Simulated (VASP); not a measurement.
# ZnBr2: band edges, masses and strain, part 2 of 11

Wanted: where the band edges of ZnBr2 lie, how heavy the carriers are and how strain moves the gap. The start is a computed cell from the Materials Project.

VASP 6.6.1, plane waves and PAW; the level of theory is named at each step.

So far: Set-up; Relaxation of the atoms.

### 3. Bands on a dense mesh

Level of this step: PBEsol; plane waves and PAW (Zn, Br) (VASP).

A dense even mesh and a path are solved together, since either alone can miss a band edge.

INCAR reads:

```
SYSTEM = ZnBr2
PREC = Accurate
ENCUT = 400
EDIFF = 1E-06
NELM = 100
ISMEAR = 0
SIGMA = 0.02
LREAL = .FALSE.
ALGO = Normal
GGA = PS
NBANDS = 26
LORBIT = 11
LWAVE = .FALSE.
LCHARG = .FALSE.
KPAR = 4
ISIF = 2
```

POSCAR reads:

```
ZnBr2
1.0
    3.1604700000     -2.1405320000      0.0000000000
    3.1604700000      2.1405320000      0.0000000000
   -1.2406700000      0.0000000000      6.9558430000
Zn Br
1 2
Direct
    0.0000000000      0.0000000000      0.0000000000
    0.2703384834      0.2703384834      0.7969717345
    0.7296615166      0.7296615166      0.2030282655
```

KPOINTS reads:

```
Automatic mesh
0
Gamma
12 12 6
0 0 0
```

KPOINTS_OPT reads:

```
Line mode
24
Line-mode
Reciprocal
  0.00000000   0.00000000   0.00000000 GAMMA
 -0.50000000  -0.50000000   0.00000000 Y

 -0.50000000  -0.50000000   0.00000000 Y
 -0.52461403  -0.52461403   0.31338310 F

 -0.52461403  -0.52461403   0.31338310 F
 -0.50000000  -0.50000000   0.50000000 L

 -0.50000000  -0.50000000   0.50000000 L
 -0.65026107  -0.34973893   0.50000000 I

 -0.34973893   0.34973893   0.50000000 I1
  0.00000000   0.00000000   0.50000000 Z

  0.00000000   0.00000000   0.50000000 Z
 -0.47538597  -0.47538597   0.68661690 F1

 -0.50000000  -0.50000000   0.00000000 Y
 -0.63167368  -0.36832632   0.00000000 X1

 -0.36832632   0.36832632   0.00000000 X
  0.00000000   0.00000000   0.00000000 GAMMA

  0.00000000   0.00000000   0.00000000 GAMMA
 -0.50000000   0.00000000   0.00000000 N

 -0.50000000   0.00000000   0.50000000 M
  0.00000000   0.00000000   0.00000000 GAMMA
```

The projector-augmented-wave data sets are Zn and Br (PBE family, release 64).

Launch:

```bash
> mpirun -np 4 vasp_std
```

The program printed:

```text
[banner, memory and clock lines left out]
running    4 mpi-ranks, on    1 nodes
 distrk:  each k-point on    1 cores,    4 groups
 distr:  one band on    1 cores,    1 groups

 POSCAR found type information on POSCAR ZnBr
 POSCAR found :  2 types and       3 ions
 [... a notice as in an earlier step ...]

 LDA part: xc-table for (Slater+PW92), standard interpolation
 POSCAR, INCAR and KPOINTS ok, starting setup
 FFT: planning ... GRIDC
 FFT: planning ... GRID_SOFT
 FFT: planning ... GRID
 WAVECAR not read
 entering main loop
       N       E                     dE             d eps       ncg     rms          rms(c)
DAV:   1     0.163468678253E+03    0.16347E+03   -0.97500E+03 12584   0.807E+02
DAV:   2     0.103871269411E+02   -0.15308E+03   -0.14156E+03 13768   0.210E+02
DAV:   3    -0.766128809160E+01   -0.18048E+02   -0.17863E+02 15676   0.754E+01
DAV:   4    -0.797344906796E+01   -0.31216E+00   -0.31189E+00 14312   0.108E+01
DAV:   5    -0.797558025744E+01   -0.21312E-02   -0.21310E-02 15998   0.842E-01    0.611E+00
DAV:   6    -0.758822647508E+01    0.38735E+00   -0.59448E-01 15722   0.237E+01    0.447E+00
DAV:   7    -0.755148800202E+01    0.36738E-01   -0.25806E-01 14746   0.289E+00    0.165E+00
DAV:   8    -0.754845181693E+01    0.30362E-02   -0.10697E-02 14658   0.675E-01    0.327E-01
DAV:   9    -0.754807371122E+01    0.37811E-03   -0.16911E-03 17222   0.453E-01    0.596E-02
DAV:  10    -0.754811345251E+01   -0.39741E-04   -0.21413E-04 14194   0.127E-01    0.446E-02
DAV:  11    -0.754813955988E+01   -0.26107E-04   -0.24436E-05 13628   0.400E-02    0.761E-03
DAV:  12    -0.754814150855E+01   -0.19487E-05   -0.62681E-06 15234   0.309E-02    0.294E-03
DAV:  13    -0.754814221313E+01   -0.70458E-06   -0.10093E-06 12200   0.602E-03
   1 F= -.75481422E+01 E0= -.75481422E+01  d E =-.956733E-12
 Start KPOINTS_OPT (optional k-point list driver)
k-point batch [1-240\240]
       N       E                     dE             ncg
DAV:   1     0.264728191820E+04   -0.13097E+06    12482
DAV:   2    -0.338025046509E+05   -0.36450E+05    13836
DAV:   3    -0.380476216654E+05   -0.42451E+04    15552
DAV:   4    -0.381179040310E+05   -0.70282E+02    14534
DAV:   5    -0.381183709366E+05   -0.46691E+00    15770
DAV:   6    -0.381183771482E+05   -0.62116E-02    14816
DAV:   7    -0.381183772636E+05   -0.11542E-03    15582
DAV:   8    -0.381183772658E+05   -0.22323E-05    10910
DAV:   9    -0.381183772661E+05   -0.27051E-06     9806
```

It took 58 s on 4 MPI ranks of Intel Xeon 6975P-C (Granite Rapids), shared host; peak memory 2.5 GiB; 3.8 min of CPU time.

OUTCAR, selected parts (step 3):

```text
The static configuration has the point symmetry C_2h.

 Found    242 irreducible k-points:

   k-points           NKPTS =    242   k-points in BZ     NKDIM =    242   number of bands    NBANDS=     26

   NELECT =      26.0000    total number of electrons

 E-fermi :  -1.1627

 k-point     1 :       0.0000    0.0000    0.0000
  band No.  band energies     occupation
    ...
      9      -2.1774      2.00000
     10      -1.7503      2.00000
     11      -1.5639      2.00000
     12      -1.4092      2.00000
     13      -1.3406      2.00000
     14       1.8394      0.00000
     15       3.7205      0.00000
     16       5.1654      0.00000
     17       6.9884      0.00000
     18       7.7907      0.00000
    ...

 k-point     2 :       0.0833    0.0000    0.0000
  band No.  band energies     occupation
    ...
      9      -2.3210      2.00000
     10      -1.9272      2.00000
     11      -1.7302      2.00000
     12      -1.4368      2.00000
     13      -1.3156      2.00000
     14       2.0846      0.00000
     15       3.9727      0.00000
     16       5.1473      0.00000
     17       6.9418      0.00000
     18       7.9582      0.00000
    ...

  Total       -0.9659929     -1.8076208     -0.1674874      0.0000000      0.0000000      0.0019616
  in kB      -16.4449049    -30.7726396     -2.8512776      0.0000000      0.0000000      0.0333944
  external PRESSURE =     -16.6896074 kB  Pullay stress =       0.0000000 kB

 POSITION                                       TOTAL-FORCE (eV/Angst)
 -----------------------------------------------------------------------------------
      0.00000      0.00000      0.00000        -0.000000      0.000000      0.000000
      0.72001      0.00000      5.54361        -0.001547      0.000000     -0.000108
      4.36026      0.00000      1.41223         0.001547      0.000000      0.000108
 -----------------------------------------------------------------------------------
    total drift:                               -0.000000     -0.000000     -0.000000

  FREE ENERGIE OF THE ION-ELECTRON SYSTEM (eV)
  ---------------------------------------------------
  free  energy   TOTEN  =        -7.5481422131 eV

  energy  without entropy=       -7.5481422131  energy(sigma->0) =       -7.54814221

[... 6 parts as in an earlier step ...]

[... 7 further parts left out ...]
```

This step gave:

* SCF cycles: 13
* bands: 26
* irreducible k-points: 242
* Fermi energy: -1.163 eV
* pressure: -1.669 GPa
* least gap on mesh and path: 3.085 eV
* least direct gap on mesh and path: 3.180 eV

The electronic bands at the labelled points (eV, zero at the valence-band top; v1 is the highest filled band, c1 the lowest empty one):

```tsv
point	v4	v3	v2	v1	c1	c2	c3	c4
Γ	-0.50	-0.32	-0.16	-0.10	3.08	4.97	6.41	8.23
0.52 of the way	-1.53	-1.19	-0.41	-0.29	4.11	5.60	7.60	7.88
Y	-2.17	-1.40	-0.59	-0.26	3.29	5.55	7.41	7.65
0.48 of the way	-2.16	-1.40	-0.60	-0.30	3.33	5.63	7.49	7.71
F	-2.14	-1.39	-0.63	-0.41	3.43	5.82	7.76	7.86
0.48 of the way	-2.14	-1.40	-0.64	-0.45	3.46	5.89	7.94	7.98
L	-2.14	-1.41	-0.65	-0.46	3.47	5.92	7.97	8.12
0.48 of the way	-2.32	-1.59	-0.61	-0.37	3.75	6.41	7.62	8.40
I	-2.46	-1.94	-0.47	-0.33	4.28	7.36	7.49	8.48
jump to I1	-2.46	-1.94	-0.47	-0.33	4.28	7.36	7.49	8.48
0.48 of the way	-1.57	-1.23	-0.50	-0.28	4.51	7.06	7.32	7.54
Z	-0.48	-0.35	-0.35	-0.14	3.69	4.99	6.44	7.63
0.52 of the way	-1.45	-1.13	-0.53	-0.42	4.21	6.09	7.59	7.82
F1	-2.14	-1.39	-0.63	-0.41	3.43	5.82	7.76	7.86
jump to Y	-2.17	-1.40	-0.59	-0.26	3.29	5.55	7.41	7.65
0.48 of the way	-2.29	-1.49	-0.63	-0.25	3.52	5.96	7.49	7.64
X1	-2.45	-1.78	-0.59	-0.36	4.07	7.02	7.53	8.07
jump to X	-2.45	-1.78	-0.59	-0.36	4.07	7.02	7.53	8.07
0.48 of the way	-1.77	-1.34	-0.71	-0.15	4.60	6.81	7.64	8.92
Γ	-0.50	-0.32	-0.16	-0.10	3.08	4.97	6.41	8.23
0.52 of the way	-1.55	-0.89	-0.25	-0.08	4.13	5.96	7.03	8.61
N	-1.87	-0.89	-0.54	-0.05	3.85	6.38	8.26	8.58
jump to M	-1.84	-0.80	-0.34	0.00	3.61	6.01	7.85	7.98
0.52 of the way	-1.45	-0.79	-0.21	-0.07	4.17	5.72	6.78	8.59
Γ	-0.50	-0.32	-0.16	-0.10	3.08	4.97	6.41	8.23
```

Of the projections kept (Zn, Br), the largest for each band there; the rest of the weight can lie on other orbitals:

```tsv
point	v4	v3	v2	v1	c1	c2	c3	c4
Γ	Br 0.89	Br 0.98	Br 0.85	Br 1.00	Zn 0.51	Zn 0.63	Zn 0.71	Br 0.62
Y	Br 0.90	Br 0.93	Br 0.90	Br 0.87	Zn 0.59	Zn 0.50	Br 0.71	Zn 0.52
F	Br 0.90	Br 0.93	Br 0.90	Br 0.87	Zn 0.58	Zn 0.50	Br 0.71	Zn 0.51
L	Br 0.90	Br 0.93	Br 0.90	Br 0.87	Zn 0.58	Zn 0.51	Zn 0.51	Br 0.72
I	Br 0.82	Br 0.89	Br 0.94	Br 0.89	Zn 0.52	Br 0.52	Zn 0.51	Br 0.62
I1	Br 0.82	Br 0.89	Br 0.94	Br 0.89	Zn 0.52	Br 0.52	Zn 0.51	Br 0.62
```

At this level the gap is 3.08 eV. At -1.7 GPa the cell is away from the equilibrium volume of this level: left free, it would shrink.

### 4. Effective masses

Masses follow from the curvature at each edge; two step lengths test the parabola and the numerical noise.

INCAR reads:

```
SYSTEM = ZnBr2
PREC = Accurate
ENCUT = 400
EDIFF = 1E-08
NELM = 100
ISMEAR = 0
SIGMA = 0.02
LREAL = .FALSE.
ALGO = Normal
GGA = PS
NBANDS = 19
LORBIT = 11
LWAVE = .FALSE.
LCHARG = .FALSE.
KPAR = 4
```

POSCAR is that of step 3.

KPOINTS reads:

```
Automatic mesh
0
Gamma
8 8 4
0 0 0
```

KPOINTS_OPT reads:

```
points round the band edges
26
Reciprocal
  0.5000000000   0.0000000000   0.5000000000 1
  0.0000000000   0.0000000000   0.0000000000 1
  0.4959759646  -0.0040240354   0.5015796701 1
  0.5040240354   0.0040240354   0.4984203299 1
  0.5027254100  -0.0027254100   0.5000000000 1
  0.4972745900   0.0027254100   0.5000000000 1
  0.5000000000   0.0000000000   0.4911435456 1
  0.5000000000   0.0000000000   0.5088564544 1
  0.4849098673  -0.0150901327   0.5059237629 1
  0.5150901327   0.0150901327   0.4940762371 1
  0.5102202875  -0.0102202875   0.5000000000 1
  0.4897797125   0.0102202875   0.5000000000 1
  0.5000000000   0.0000000000   0.4667882961 1
  0.5000000000   0.0000000000   0.5332117039 1
 -0.0040240354  -0.0040240354   0.0015796701 1
  0.0040240354   0.0040240354  -0.0015796701 1
  0.0027254100  -0.0027254100   0.0000000000 1
 -0.0027254100   0.0027254100   0.0000000000 1
  0.0000000000   0.0000000000  -0.0088564544 1
  0.0000000000   0.0000000000   0.0088564544 1
 -0.0150901327  -0.0150901327   0.0059237629 1
  0.0150901327   0.0150901327  -0.0059237629 1
  0.0102202875  -0.0102202875   0.0000000000 1
 -0.0102202875   0.0102202875   0.0000000000 1
  0.0000000000   0.0000000000  -0.0332117039 1
  0.0000000000   0.0000000000   0.0332117039 1
```

Launch:

```bash
> mpirun -np 4 vasp_std
```

The program printed:

```text
[... set-up lines as in an earlier step ...]
 entering main loop
       N       E                     dE             d eps       ncg     rms          rms(c)
DAV:   1     0.159960479352E+03    0.15996E+03   -0.10375E+04  2964   0.110E+03
DAV:   2     0.700660102846E+01   -0.15295E+03   -0.14708E+03  3565   0.253E+02
DAV:   3    -0.774563615325E+01   -0.14752E+02   -0.14701E+02  3445   0.838E+01
DAV:   4    -0.797382889032E+01   -0.22819E+00   -0.22806E+00  3687   0.115E+01
DAV:   5    -0.797556695876E+01   -0.17381E-02   -0.17380E-02  3506   0.924E-01    0.611E+00
DAV:   6    -0.758254169998E+01    0.39303E+00   -0.84423E-01  3397   0.323E+01    0.453E+00
DAV:   7    -0.755121994244E+01    0.31322E-01   -0.37265E-01  3346   0.438E+00    0.159E+00
DAV:   8    -0.754857432027E+01    0.26456E-02   -0.23764E-02  3765   0.207E+00    0.342E-01
DAV:   9    -0.754807396001E+01    0.50036E-03   -0.50799E-03  3589   0.153E+00    0.707E-02
DAV:  10    -0.754807437617E+01   -0.41617E-06   -0.74956E-04  3858   0.421E-01    0.451E-02
DAV:  11    -0.754810694969E+01   -0.32574E-04   -0.11766E-04  3227   0.133E-01    0.170E-02
DAV:  12    -0.754810926911E+01   -0.23194E-05   -0.36246E-05  3608   0.103E-01    0.787E-03
DAV:  13    -0.754810920665E+01    0.62463E-07   -0.48099E-06  3627   0.511E-02    0.256E-03
DAV:  14    -0.754810988238E+01   -0.67573E-06   -0.12843E-06  3191   0.961E-03    0.144E-03
DAV:  15    -0.754810987845E+01    0.39236E-08   -0.26901E-07  3612   0.747E-03    0.508E-04
DAV:  16    -0.754810990033E+01   -0.21877E-07   -0.16586E-08  2712   0.177E-03    0.348E-04
DAV:  17    -0.754810990271E+01   -0.23797E-08   -0.95383E-09  2494   0.208E-03
   1 F= -.75481099E+01 E0= -.75481099E+01  d E =-.702774E-16
 Start KPOINTS_OPT (optional k-point list driver)
k-point batch [1-26\26]
       N       E                     dE             ncg
DAV:   1     0.245968913163E+04   -0.91174E+04      988
DAV:   2    -0.163220814845E+04   -0.40919E+04     1218
DAV:   3    -0.202115605958E+04   -0.38895E+03     1129
DAV:   4    -0.202749098569E+04   -0.63349E+01     1143
DAV:   5    -0.202755177495E+04   -0.60789E-01     1151
DAV:   6    -0.202755276682E+04   -0.99186E-03     1189
DAV:   7    -0.202755279060E+04   -0.23784E-04     1140
DAV:   8    -0.202755279131E+04   -0.70736E-06     1185
DAV:   9    -0.202755279133E+04   -0.21801E-07      964
DAV:  10    -0.202755279133E+04   -0.14722E-08      760
```

Run time: 15 s. Hardware: 4 MPI ranks; peak memory 1.1 GiB.

Parts of OUTCAR (step 4):

```text
The static configuration has the point symmetry C_2h.

 Found     78 irreducible k-points:

   NELECT =      26.0000    total number of electrons

 E-fermi :  -1.1401

 k-point     1 :       0.0000    0.0000    0.0000
  band No.  band energies     occupation
    ...
      9      -2.1776      2.00000
     10      -1.7505      2.00000
     11      -1.5641      2.00000
     12      -1.4094      2.00000
     13      -1.3407      2.00000
     14       1.8391      0.00000
     15       3.7203      0.00000
     16       5.1651      0.00000
     17       6.9874      0.00000
     18       7.7904      0.00000
    ...

 k-point     2 :       0.1250    0.0000    0.0000
  band No.  band energies     occupation
    ...
      9      -2.5197      2.00000
     10      -2.1134      2.00000
     11      -1.8434      2.00000
     12      -1.4622      2.00000
     13      -1.3086      2.00000
     14       2.3277      0.00000
     15       4.2209      0.00000
     16       5.1365      0.00000
     17       6.9799      0.00000
     18       8.0839      0.00000
    ...

  Total       -0.9690295     -1.8105277     -0.1688458      0.0000000      0.0000000      0.0023090
  in kB      -16.4965985    -30.8221268     -2.8744033      0.0000000      0.0000000      0.0393087
  external PRESSURE =     -16.7310429 kB  Pullay stress =       0.0000000 kB

 POSITION                                       TOTAL-FORCE (eV/Angst)
 -----------------------------------------------------------------------------------
      0.00000      0.00000      0.00000        -0.000000      0.000000      0.000000
      0.72001      0.00000      5.54361        -0.001585      0.000000      0.000035
      4.36026      0.00000      1.41223         0.001585      0.000000     -0.000035
 -----------------------------------------------------------------------------------
    total drift:                               -0.000000     -0.000000     -0.000000

  FREE ENERGIE OF THE ION-ELECTRON SYSTEM (eV)
  ---------------------------------------------------
  free  energy   TOTEN  =        -7.5481099027 eV

  energy  without entropy=       -7.5481099027  energy(sigma->0) =       -7.54810990

[... 9 parts as in an earlier step ...]

[... 5 further parts left out ...]
```

Numbers from this step:

| Item | Value |
| --- | --- |
| SCF cycles | 17 |
| bands | 19 |
| irreducible k-points | 78 |
| Fermi energy | -1.140 eV |
| pressure | -1.673 GPa |

Central differences; holes have negative curvature. Effective masses along the Cartesian axes:

```tsv
edge	band from the gap	direction	step (Å⁻¹)	mass (electron masses)
VBM	-1	x	0.008	-0.6539
VBM	-1	y	0.008	-2.39
VBM	-1	z	0.008	-4.526
VBM	-1	x	0.03	-0.6501
VBM	-1	y	0.03	-2.338
VBM	-1	z	0.03	-4.324
CBM	1	x	0.008	0.2888
CBM	1	y	0.008	0.3143
CBM	1	z	0.008	0.5167
CBM	1	x	0.03	0.29
CBM	1	y	0.03	0.3154
CBM	1	z	0.03	0.5188
```

The run ends at a pressure of -1.67 GPa, with forces up to 0.0016 eV/Å.

[end of part 2 of 11]

[Lines on the potential files, build, host, timing and source positions are cut from VASP's logs without a mark.]

[Logs are printed without paths, hosts, clocks, repeated set-up lines and the standing remarks that a program may print on its own settings, such as how far it seeks lower states.]

[Hosts, paths, dates, database ids (printed as entryN), source tags and the programs' standing remarks are cut or masked in the printed files.]

[In band tables of VASP the shares of atoms and orbitals are scaled to a sum of 1 inside the atoms' spheres.]
